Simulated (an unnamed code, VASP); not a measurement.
# Cross-check of Mg3Sb2 between VASP and the unnamed code, part 2 of 2

Wanted: the spread between two codes on one cell, functional and k mesh. The cell is taken from a series of VASP runs on this material, whose earlier steps may have relaxed, scaled or displaced it; both programs get it as it stands.

VASP 6.6.1 and the unnamed code.

So far. Step 4 (Differences): The walks stopped with 0.00 GPa left in the unnamed code and -0.02 GPa in VASP; each walk ends within a tolerance, so the volume difference is uncertain by about these residues over the bulk modulus, most in soft cells.

## (5) the unnamed code: relaxation of cell and atoms, PBE

Level of this step: the unnamed code beside VASP: Kohn-Sham DFT, plane waves, PBE (unnamed code).

The relaxed volume is the usual yardstick between codes: its relative difference is about their pressure difference at one cell divided by the bulk modulus. The cell compared in this pair holds 134.85 Å³, against 129.16 Å³ for the pair before.

The cell is taken from a series of VASP runs on this material, whose earlier steps may have relaxed, scaled or displaced it; both programs get it as it stands.

Input file input.yaml:

```yaml
crystal:
  lattice:
    - [4.6182801725, 0.0, 0.0]
    - [-2.3091400863, 3.9995479512, 0.0]
    - [0.0, 0.0, 7.3005789125]
  atoms:
    - { symbol: Sb, position: [0.6666666667, 0.3333333333, 0.765] }
    - { symbol: Sb, position: [0.3333333333, 0.6666666667, 0.235] }
    - { symbol: Mg, position: [0.6666666667, 0.3333333333, 0.37] }
    - { symbol: Mg, position: [0.3333333333, 0.6666666667, 0.63] }
    - { symbol: Mg, position: [0.0, 0.0, 0.0] }
hamiltonian:
  xc: pbe
  pseudopotentials: { kind: paw }
kpoints:
  mp_grid: { grid: [8, 8, 4] }
scf:
  occupations: { method: methfessel_paxton, width: 0.15 }
relax:
  f_tol: 0.01
  max_steps: 60
  cell: { stress_tol: 0.05 }
output:
  forces: true
  stress: true
  write_density: true
  write_potential: true
  elf: true
  volumetric_format: npy
```

On the command line:

```console
> dft run input.yaml --threads 4 --pin off --max-ram 9216MiB --backend cpu --events-out ev --progress --plain --runs-dir out
```

Numbers of over 12 decimals in the logs are rounded to 6 here.

Log:

```text
[...]
Crystal: 5 atoms, lattice volume = 134.849 Å³
Basis set: ecut = 420 eV, 2671 PW (Γ), exchange–correlation on 64×64×100 points (8 copies of the dense FFT grid, shifted against one another)
Bands: 36, of which v1, the nominal top of the filled ones, is band 30 counted from 1 (29 counted from 0)
Symmetry: 12 space group operations
[...]
k-points: 35 of 256
[...]
- [4.597239, 2.8735982857614697e-11, -3.712819821610188e-18]
    - [-2.298619, 3.981326, 2.47521321439786e-18]
    - [-5.8692268730088035e-18, 1.1295332383011903e-18, 7.272798]
  atoms:
    - { symbol: Sb, position: [0.666667, 0.333333, 0.774235] }
    - { symbol: Sb, position: [0.333333, 0.666667, 0.225765] }
    - { symbol: Mg, position: [0.666667, 0.333333, 0.367831] }
    - { symbol: Mg, position: [0.333333, 0.666667, 0.632169] }
    - { symbol: Mg, position: [0, 0, 0] }
[key lines of the parts left out:]
SCF converged after 5 iterations
Free energy (F): -18742.276517 eV
Fermi energy:    7.299775 eV
P = ⅓ Tr σ = -0.0334 GPa (-0.334 kbar)
```

Run time: 12 s. Hardware: 4 threads of Arm Neoverse V1, shared host; peak memory 0.49 GiB; 45 s of CPU time.

## (6) VASP: relaxation of cell and atoms, PBE

The same cell, functional, mesh and smearing now go to VASP, with its own data sets and cutoff.

Input file INCAR:

```
SYSTEM = Mg3Sb2
PREC = Accurate
ENCUT = 450
EDIFF = 1E-06
NELM = 100
ISMEAR = 1
SIGMA = 0.15
LREAL = .FALSE.
ALGO = Normal
GGA = PE
NBANDS = 14
LORBIT = 11
LWAVE = .FALSE.
LCHARG = .FALSE.
KPAR = 4
IBRION = 2
NSW = 50
ISIF = 3
EDIFFG = -0.004
```

Input file POSCAR:

```
Mg3Sb2
1.0
    4.6182801725      0.0000000000      0.0000000000
   -2.3091400863      3.9995479512      0.0000000000
    0.0000000000      0.0000000000      7.3005789125
Sb Mg
2 3
Direct
    0.6666666667      0.3333333333      0.7650000000
    0.3333333333      0.6666666667      0.2350000000
    0.6666666667      0.3333333333      0.3700000000
    0.3333333333      0.6666666667      0.6300000000
    0.0000000000      0.0000000000      0.0000000000
```

Input file KPOINTS:

```
Automatic mesh
0
Gamma
8 8 4
0 0 0
```

The projector-augmented-wave data sets are Sb and Mg (PBE family, release 64).

On the command line:

```console
> mpirun -np 4 vasp_std
```

Log:

```text
[banner, memory and clock lines left out]
running    4 mpi-ranks, on    1 nodes
[...]
LDA part: xc-table for (Slater+PW92), standard interpolation
 POSCAR, INCAR and KPOINTS ok, starting setup
[...]
entering main loop
       N       E                     dE             d eps       ncg     rms          rms(c)
DAV:   1     0.403273408805E+02    0.40327E+02   -0.47363E+03   980   0.768E+02
DAV:   2    -0.118669030793E+02   -0.52194E+02   -0.47832E+02  1212   0.113E+02
DAV:   3    -0.151832682854E+02   -0.33164E+01   -0.32224E+01  1328   0.303E+01
DAV:   4    -0.152385069172E+02   -0.55239E-01   -0.54952E-01  1190   0.420E+00
[...]
DAV:  11    -0.146144368734E+02    0.82357E-05   -0.41759E-05  1238   0.282E-02    0.339E-03
DAV:  12    -0.146144384104E+02   -0.15370E-05   -0.34615E-06  1142   0.108E-02    0.204E-03
DAV:  13    -0.146144383628E+02    0.47581E-07   -0.52718E-08   748   0.156E-03
   1 F= -.14614438E+02 E0= -.14614811E+02  d E =-.146144E+02
[... from here on, the cycles between the ionic steps are left out ...]
   2 F= -.14631370E+02 E0= -.14631729E+02  d E =-.169321E-01
   3 F= -.14640870E+02 E0= -.14641199E+02  d E =-.264314E-01
   4 F= -.14644962E+02 E0= -.14645303E+02  d E =-.409237E-02
   5 F= -.14646006E+02 E0= -.14646351E+02  d E =-.513633E-02
   6 F= -.14646122E+02 E0= -.14646463E+02  d E =-.116408E-03
   7 F= -.14646181E+02 E0= -.14646523E+02  d E =-.174848E-03
   8 F= -.14646182E+02 E0= -.14646523E+02  d E =-.175490E-03
   9 F= -.14646166E+02 E0= -.14646508E+02  d E =-.160420E-03
  10 F= -.14646181E+02 E0= -.14646523E+02  d E =-.174746E-03
  11 F= -.14646185E+02 E0= -.14646527E+02  d E =-.429583E-05
[...]
trial-energy change:   -0.000004  1 .order   -0.000004   -0.000005   -0.000004
 step:   5.6537(harm=  6.7730)  dis= 0.00134  next Energy=   -14.646192 (dE=-0.109E-04)
 reached required accuracy - stopping structural energy minimisation
```

Hardware: 4 MPI ranks of AMD EPYC 7R43 (Zen 3), shared host.

OUTCAR, selected parts (step 6):

```text
  Total       -0.0068276     -0.0068276      0.0034262      0.0000000      0.0000000     -0.0000000
  in kB       -0.0821856     -0.0821856      0.0412421      0.0000000      0.0000000     -0.0000000
  external PRESSURE =      -0.0410430 kB  Pullay stress =       0.0000000 kB

 POSITION                                       TOTAL-FORCE (eV/Angst)
 -----------------------------------------------------------------------------------
      2.29868      1.32714      5.63257        -0.000000      0.000000      0.000693
     -0.00000      2.65428      1.63917         0.000000     -0.000000     -0.000693
      2.29868      1.32714      2.67474        -0.000000      0.000000      0.003761
     -0.00000      2.65428      4.59700         0.000000     -0.000000     -0.003761
      0.00000      0.00000      0.00000         0.000000     -0.000000      0.000000
 -----------------------------------------------------------------------------------
    total drift:                                0.000000      0.000000      0.000000

  FREE ENERGIE OF THE ION-ELECTRON SYSTEM (eV)
  ---------------------------------------------------
  free  energy   TOTEN  =       -14.6461850959 eV

  energy  without entropy=      -14.6472111574  energy(sigma->0) =      -14.64652712

[... 2 parts as in an earlier step ...]

[... 2 further parts left out ...]
[key lines of the parts left out:]
E-fermi :   4.4632
```

## (7) Differences

Both answers:

```
                                         quantity  unnamed   VASP  difference
                                      volume (Å³)  133.11  133.10     +0.01 %
edge a after relaxation, in the typed setting (Å)   4.597   4.597     +0.00 %
edge c after relaxation, in the typed setting (Å)   7.273   7.272     +0.02 %
```

The walks stopped with -0.03 GPa left in the unnamed code and 0.00 GPa in VASP; each walk ends within a tolerance, so the volume difference is uncertain by about these residues over the bulk modulus, most in soft cells.

## (8) Results

```
difference in volume (relaxation of cell and atoms, PBEsol)                                     : -0.30 %
difference in edge c after relaxation, in the typed setting (relaxation of cell and atoms, PBE) : 0.015 %
```

The difference in volume is -0.30 % (relaxation of cell and atoms, PBEsol), within the 1.2 % picked in this series as the mark of a large difference, as far as the stopping tolerances let one tell. Such differences can come from data sets, numerical settings and the points named under the comparisons, not from the functional's error against experiment.

[Lines on the potential files, build, host, timing and source positions are cut from VASP's logs without a mark.]

[Logs are printed without paths, hosts, clocks, repeated set-up lines and the standing remarks that a program may print on its own settings, such as how far it seeks lower states.]

[Hosts, paths, dates, database ids (printed as entryN), source tags and the programs' standing remarks are cut or masked in the printed files.]
